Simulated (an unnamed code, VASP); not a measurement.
## AlCuCl4: VASP beside the unnamed code

Wanted: the spread between two codes on one cell, functional and k mesh. The cell is taken from a series of runs on this material, whose earlier steps may have relaxed, scaled, displaced or heated it; both programs get it as it stands.

Calculated with the unnamed code; plane waves, with VASP 6.6.1 beside it; PBE0 form with 35 % exact exchange.

## 1. The starting structure

The cell holds 48 atoms: 8 Al, 8 Cu and 32 Cl. Cell: a = 12.498 Å, b = 12.498 Å, c = 12.498 Å, α = 128.7°, β = 128.7°, γ = 75.6°. It derives from AlCuCl4 (AlCuCl4 (P-42c)). Nearest the centre at fractional (0.250, 0.750, 0.500): Cu14 at 0.00 Å, Cl30 at 2.34 Å, Cl34 at 2.34 Å, Cl46 at 2.34 Å, Cl26 at 2.35 Å, Al6 at 3.66 Å, Al5 at 3.66 Å, Al4 at 3.66 Å.

Structure file:

```
Al Cu Cl
1.0
    -5.41413    5.41413    9.87796
     5.41413   -5.41413    9.87796
     5.41413    5.41413   -9.87796
Al Cu Cl
8 8 32
Direct
  0.37489 0.12487 0.25049
  0.37531 0.62541 0.75082
  0.87483 0.12482 0.75025
  0.87506 0.62480 0.24994
  0.37434 0.12494 0.75011
  0.37530 0.62465 0.25065
  0.87478 0.12516 0.25022
  0.87503 0.62500 0.75013
  0.99979 0.99996 0.00049
  0.00018 0.49977 0.49998
  0.50003 0.00016 0.50098
  0.49992 0.50000 0.99997
  0.24949 0.25010 0.00053
  0.25009 0.75002 0.50036
  0.74969 0.25027 0.50048
  0.75038 0.75024 0.00064
  0.05491 0.07263 0.25668
  0.05483 0.57198 0.75596
  0.55459 0.07256 0.75678
  0.55471 0.57106 0.25567
  0.31549 0.29923 0.74488
  0.31648 0.79878 0.24513
  0.81570 0.29924 0.24463
  0.81604 0.79890 0.74412
  0.32215 0.30485 0.25660
  0.32197 0.80520 0.75655
  0.82193 0.30474 0.75626
  0.82193 0.80481 0.25616
  0.19506 0.45107 0.01767
  0.19475 0.95077 0.51656
  0.69511 0.45108 0.51737
  0.69525 0.95090 0.01685
  0.43310 0.17727 0.98256
  0.43439 0.67781 0.48370
  0.93332 0.17776 0.48269
  0.93417 0.67820 0.98319
  0.42766 0.18381 0.48323
  0.42820 0.68429 0.98363
  0.92797 0.18394 0.98327
  0.92833 0.68378 0.48292
  0.20142 0.44551 0.51770
  0.20082 0.94520 0.01742
  0.70090 0.44511 0.01713
  0.70078 0.94510 0.51748
  0.04878 0.06570 0.74437
  0.04898 0.56578 0.24396
  0.54892 0.06587 0.24476
  0.54929 0.56621 0.74497
```

## 2. The unnamed code: single point, PBE0 form with 35 % exact exchange

The unnamed code runs on its PAW soft_1 files.

With cell and atoms fixed, the geometry can't cause a difference; cores, projectors, grids and the points listed under the comparison can.

input.yaml

```yaml
crystal:
  checkpoint: "../qm1_M1_trap.hrelax.run"
  host: checkpoint
basis:
  ecutwfc: 420
  xc_grid: 2
hamiltonian:
  xc: { preset: pbe0, exx: 0.35 }
  pseudopotentials: { kind: paw, paw: { folder: soft_1 } }
kpoints:
  mp_grid: { grid: [1, 1, 1] }
scf:
  occupations: { method: fixed }
  max_iter: 80
output:
  forces: true
  charged_corrections:
    epsilon: [3.12, 3.12, 3.29]
    static_epsilon: [4.27, 4.27, 5.44]
    defect_position: [0.25, 0.75, 0.5]
  eigenvalues: true
  eigenstates: { localisation: true }
  populations: true
checkpoint:
  write: "../qm1_M1_trap.hyb2.at_q0.run"
  compress: false
  write_wavefunctions: false
  write_every: 100000
```

Command:

```console
$ dft run input.yaml --threads 8 --pin off --max-ram 17899MiB --backend cpu --events-out ev --progress --plain --runs-dir out
```

Numbers of over 12 decimals in the logs are rounded to 6 here.

Output:

```text
crystal.checkpoint: the structure is that of <dir>, a `relax` run, at its step 4: its result, under {"exchange":"pbe","correlation":"pbe","exx":{"coeff":0.315,"omega":null}} at a charge of -1 e; 48 atoms read, 0 with a starting moment; this deck's functional is {"exchange":"pbe","correlation":"pbe","exx":{"coeff":0.35,"omega":null}}; this deck's charge is 0 e; the starting moments of 1 of its atoms are not taken as saved; no density is read with it (checkpoint.read); crystal.structure_sha256 for this input is
Engine: dft, aarch64-unknown-linux-gnu
Pseudopotentials: kind: paw
Pseudopotential: Al, paw, valence charge 3, recommended cutoff 420 eV (normal), soft_1/Al.paw
Pseudopotential: Cu, paw, valence charge 19, recommended cutoff 420 eV (normal), soft_1/Cu.paw
Pseudopotential: Cl, paw, valence charge 7, recommended cutoff 420 eV (normal), soft_1/Cl.paw
Functional definition: unnamed
  parameter a_1 = 0.35
  exchange = (1 - a_1)*pbe_x + a_1*exact_x
  correlation = pbe_c
davidson cushion auto → on  (no smearing: the cushion is to keep the highest requested band from converging to the state above it; pin scf.eigensolver.cushion to override)
Crystal: 48 atoms, lattice volume = 1158.202 Å³
Basis set: ecut = 420 eV, 22517 PW (Γ), exchange–correlation on 180×180×180 points (8 copies of the dense FFT grid, shifted against one another)
Bands: 248, of which v1, the nominal top of the filled ones, is band 200 counted from 1 (199 counted from 0)
Symmetry: 1 space group operations
Space group: P1 (ITA 1), of the structure as read, at distance tolerance 1.1e-4 Å
k-points: 1
Non-local potential: Al, projectors of the file, l = 0: 2, l = 1: 2, l = 2: 1
Non-local potential: Cu, projectors of the file, l = 0: 3, l = 1: 2, l = 2: 3, l = 3: 1
Non-local potential: Cl, projectors of the file, l = 0: 2, l = 1: 2, l = 2: 1
PAW form: soft (Blöchl's): semilocal exchange-correlation on the pseudo side does not see the compensation charge
PAW frozen core: Al, regenerated for the run's functional, and the local potential with it (the file was generated under x = pbe(κ = 0.804, μ = 0.219515), c = pbe(β = 0.066725))
PAW frozen core: Cu, regenerated for the run's functional, and the local potential with it (the file was generated under x = pbe(κ = 0.804, μ = 0.219515), c = pbe(β = 0.066725))
PAW frozen core: Cl, regenerated for the run's functional, and the local potential with it (the file was generated under x = pbe(κ = 0.804, μ = 0.219515), c = pbe(β = 0.066725))
PAW one-centre angular grid: Al, 110 points (default); XC on 64 Gauss nodes
PAW one-centre angular grid: Cu, 590 points (default); XC on 64 Gauss nodes
PAW one-centre angular grid: Cl, 110 points (default); XC on 64 Gauss nodes
Initial density: superposition of atomic densities (chi_scale 0.1, normalization cell, long waves kept (reshape's long-wave potential 0.11 eV rms))
Initial wavefunctions: pseudopotential atomic-orbital guess
Functional: x = pbe(κ = 0.804, μ = 0.219515), c = pbe(β = 0.066725), warm-up for x = 0.65 pbe(κ = 0.804, μ = 0.219515) + 0.35 exact, c = pbe(β = 0.066725)
SCF iter   1: F=—  HF=-91939.258292 eV  |F-HF|=—  |Δ(HF+E_count)|=         —  Δρ=1.13e-1  dr2=1.33e2  ethr=1.00e-1  ⟨swp⟩=6.0  Hψ=806  notcnv=0
preconditioner: auto → none  [insulator: Δε(μ)=3.930 eV  Ē_g=12.179 eV  n_scr=226 (ndim 8)  ℏωp=20.0 eV  f_vac=0.038]
SCF iter   2: F=—  HF=-91952.510127 eV  |F-HF|=—  |Δ(HF+E_count)|=    1.33e1  Δρ=3.01e-1  dr2=8.05e2  ethr=3.32e-2  ⟨swp⟩=6.0  Hψ=739  notcnv=0  recentre
SCF iter   3: F=—  HF=-91913.353200 eV  |F-HF|=—  |Δ(HF+E_count)|=    3.92e1  Δρ=6.81e-2  dr2=4.75e1  ethr=3.32e-2  ⟨swp⟩=4.0  Hψ=760  notcnv=0
iter 4 solved again at ethr=1.02e-3 eV; its pass at ethr=1.19e-2 eV (dr2=4.09e0 eV) is discarded
SCF iter   4: F=—  HF=-91901.649724 eV  |F-HF|=—  |Δ(HF+E_count)|=    1.17e1  Δρ=1.58e-2  dr2=3.63e0  ethr=1.02e-3  ⟨swp⟩=3.0  Hψ=1157  notcnv=0
eigensolver tolerance schedule: the retry pair's looser diagonalisation over-reported the residual by 0.13 of it (diagonalisation noise at 0.14 of the residual, at the tolerance the schedule requests for it); recorded, not acted on — ethr = c·dr2/N_el stays at c = 1.0e-1
SCF iter   5: F=—  HF=-91901.255207 eV  |F-HF|=—  |Δ(HF+E_count)|=   3.95e-1  Δρ=1.36e-2  dr2=1.69e0  ethr=9.08e-4  ⟨swp⟩=4.0  Hψ=679  notcnv=0
SCF iter   6: F=—  HF=-91901.302706 eV  |F-HF|=—  |Δ(HF+E_count)|=   4.75e-2  Δρ=1.45e-2  dr2=1.83e0  ethr=4.22e-4  ⟨swp⟩=2.0  Hψ=546  notcnv=0
SCF iter   7: F=—  HF=-91901.096069 eV  |F-HF|=—  |Δ(HF+E_count)|=   2.07e-1  Δρ=7.11e-3  dr2=5.26e-1  ethr=4.22e-4  ⟨swp⟩=3.0  Hψ=557  notcnv=0
SCF iter   8: F=—  HF=-91901.028265 eV  |F-HF|=—  |Δ(HF+E_count)|=   6.78e-2  Δρ=4.03e-3  dr2=1.63e-1  ethr=1.31e-4  ⟨swp⟩=4.0  Hψ=582  notcnv=0  defer=1
[...]
SCF 3 converged in 7 iterations: F = -91944.989996 eV  dr2 = 1.08e-8
  Residual-converged pass: ⟨swp⟩=3.0  Hψ=532  notcnv=0  max |occ|·‖R‖ = 2.1e-6 eV (tolerance 2.2e-6 eV)  dr2=1.09e-8  dr2_onsite=1.99e-9  max |Δocc| = 0.0e0
hybrid outer 2: dexx = +3.310e-5 eV, tail = 1.07e-6 eV, Δε = 7.61e-3 eV (about 3.06e-4 eV left of the loop's levels), ΔF = 1.04e-2 eV/Å (tail 1.91e-3)
Exchange kernel: α = 0.3500, full range, Wigner–Seitz truncation, v(0) = 3817.3137 eV·Å³, q-mesh 1×1×1, nearest image of the exchange supercell L = 10.83 Å, pair-density grid 45×45×45, without the augmentation charges, whose exchange is taken in its separable form (sized by the pseudopotential files, 64×72×64 at the most)
Frozen-core exchange: fock
SCF iter   1: F=—  HF=-91944.990002 eV  |F-HF|=—  |Δ(HF+E_count)|=         —  Δρ=1.70e-6  dr2=2.47e-8  ethr=1.34e-9  ⟨swp⟩=8.0  Hψ=635  notcnv=0
preconditioner: auto → none  [insulator: Δε(μ)=6.332 eV  Ē_g=14.665 eV  n_scr=226 (ndim 8)  ℏωp=20.0 eV  f_vac=0.096]
SCF iter   2: F=-91944.990002 eV  HF=-91944.990002 eV  |F-HF|=3.13e-9  |Δ(HF+E_count)|=   8.51e-9  Δρ=7.78e-7  dr2=8.28e-9  ethr=8.36e-12 (applied; sched 4.86e-12)  ⟨swp⟩=7.0  Hψ=660  notcnv=0
SCF 4 converged in 2 iterations: F = -91944.990002 eV  dr2 = 8.28e-9
  Residual-converged pass: ⟨swp⟩=2.0  Hψ=492  notcnv=0  max |occ|·‖R‖ = 2.6e-6 eV (tolerance 3.0e-6 eV)  dr2=8.27e-9  dr2_onsite=1.28e-9  max |Δocc| = 0.0e0
hybrid outer 3: dexx = +2.429e-8 eV, tail = 2.05e-8 eV, Δε = 3.03e-4 eV (about 6.42e-5 eV left of the loop's levels), ΔF = 3.99e-5 eV/Å (tail 2.66e-4)
hybrid SCF converged: 3 outer / 16 inner (+12 warm-up), last move |dexx| = 2.43e-8 eV, tail = 2.05e-8 eV
Stability not checked: this state was not tested for a lower state beside it, because the functional holds exact exchange (a hybrid, or Hartree-Fock), whose exchange loop this test does not read (fock_operator; see scf.lower_state_search)
Free energy (F): -91944.990002 eV
Frozen-core exchange: fock
Harris-Foulkes:  -91944.990002 eV  (|F-HF|=3.13e-9)
Internal energy: -91944.990002 eV  (E = F + TS)
E sigma→0 (E₀):  -91944.990002 eV
Fermi energy:    1.169112 eV
--- Per-component energies (eV) ---
  E_band       = -6713.303488
  E_kinetic    = 7163.913556
  E_local      = -67459.045775  (includes V_loc(G=0)·N_el)
  E_nonlocal   = 8463.073521
  E_hartree    = 28842.871975
  E_xc         = -2904.281922
  E_vxc        = -3167.978012  (∫ρ·V_xc dr)
  E_exx        = -2194.870863  (= α·E_x^exact, valence–valence)
  E_paw        = -38767.953693  (= ΣΔE_a)
  E_vpaw       = -5009.289371  (= ΣTr[D̂ρ^β])
  E_aug_tail   = 0.010879  (compensation charges beyond the density's cutoff)
  E_ewald      = -25080.974570
  E_core_change = -7.733108  (= ΣΔE_core)
  E_smearing   = -0.000000  (= −TS)
  E_closure    = -0.000001  (closes the sum)
  Σ components = -91944.990002   (vs F -91944.990002, Δ=0.00e0)
--- Forces (eV/Å), atoms counted from 1 ---
  atom   1  Al    -0.00100501    -0.00225971     0.00391325
  atom   2  Al     0.00098836    -0.00177441     0.00000880
  atom   3  Al     0.00214129     0.00302325     0.00148905
  atom   4  Al     0.00122996    -0.00051282    -0.00068296
  atom   5  Al     0.00121674    -0.00012612     0.00198559
  atom   6  Al     0.00154203     0.00020158    -0.00000599
  atom   7  Al    -0.00152611    -0.00468120    -0.00244129
  atom   8  Al     0.00141447     0.00077655    -0.00084309
  atom   9  Cu    -0.00152662    -0.00188668     0.00243881
  atom  10  Cu     0.00257721     0.00003635    -0.00028641
  atom  11  Cu    -0.00073585    -0.00156991     0.00148476
  atom  12  Cu     0.00344114     0.00155837    -0.00249939
  atom  13  Cu    -0.00449088     0.00093821     0.00052785
  atom  14  Cu     0.00002464     0.00037189    -0.00124503
  atom  15  Cu    -0.00322905     0.00067140    -0.00108122
  atom  16  Cu    -0.00030929    -0.00084347     0.00145631
  atom  17  Cl     0.05243478    -0.10031819    -0.04549270
  atom  18  Cl     0.05191589    -0.09855850    -0.04563115
  atom  19  Cl     0.05040491    -0.10078917    -0.04418543
  atom  20  Cl     0.05776555    -0.10185756    -0.04265097
  atom  21  Cl    -0.05815124     0.10049817    -0.04384482
  atom  22  Cl    -0.05544551     0.09642597    -0.04110604
  atom  23  Cl    -0.05669691     0.10095773    -0.04334107
  atom  24  Cl    -0.05244539     0.10273613    -0.04460330
[...]
atom  41  Cl     0.10071492     0.05410939     0.04128231
  atom  42  Cl     0.09998149     0.05561095     0.04282279
  atom  43  Cl     0.10088061     0.05537738     0.04564849
  atom  44  Cl     0.09856367     0.05303390     0.04438512
  atom  45  Cl     0.10577082    -0.05549044    -0.04249069
  atom  46  Cl     0.11078797    -0.05199039    -0.04224467
  atom  47  Cl     0.10291494    -0.05481331    -0.04319888
  atom  48  Cl     0.10601845    -0.05820726    -0.04484662
  max |Σ_I F_I| component: 2.32e-5 eV/Å
--- Band table (eV) ---
  k-point 0: bands = [... 196 lower, 1.0054, 1.0071, 1.0153, 1.1691, 7.5007, 8.8940, 8.9127, 8.9131, ... 44 higher]
--- Löwdin populations: 48 sites ---
  site symbol       q [e]
     0     Al      2.0693
     1     Al      2.0694
     2     Al      2.0694
     3     Al      2.0694
     4     Al      2.0693
     5     Al      2.0693
     6     Al      2.0694
     7     Al      2.0692
     8     Cu     18.3417
     9     Cu     18.3418
    10     Cu     18.3418
    11     Cu     18.3417
    12     Cu     18.3418
    13     Cu     18.3417
    14     Cu     18.3418
    15     Cu     18.3418
    16     Cl      7.3193
    17     Cl      7.3199
    18     Cl      7.3196
    19     Cl      7.3200
    20     Cl      7.3198
    21     Cl      7.3200
    22     Cl      7.3194
    23     Cl      7.3195
[...]
40     Cl      7.3196
    41     Cl      7.3197
    42     Cl      7.3195
    43     Cl      7.3195
    44     Cl      7.3195
    45     Cl      7.3196
    46     Cl      7.3198
    47     Cl      7.3197
  spilling = 0.006204 (of n_electrons = 400.000000)
```

Wall time 62 s (8 threads of Arm Neoverse V2, shared host); peak memory 2.3 GiB.

The column dr2 measures how far the density is from self-consistency, as an energy; F and HF (Harris–Foulkes) agree once it is small.

(Continued in part 2 of 2.)

[Lines on the potential files, build, host, timing and source positions are cut from VASP's logs without a mark.]

[Logs are printed without paths, hosts, clocks, repeated set-up lines and the standing remarks that a program may print on its own settings, such as how far it seeks lower states.]

[Hosts, paths, dates, database ids (printed as entryN), source tags and the programs' standing remarks are cut or masked in the printed files.]

[VASP runs that did not converge can be left out without a line of their own.]
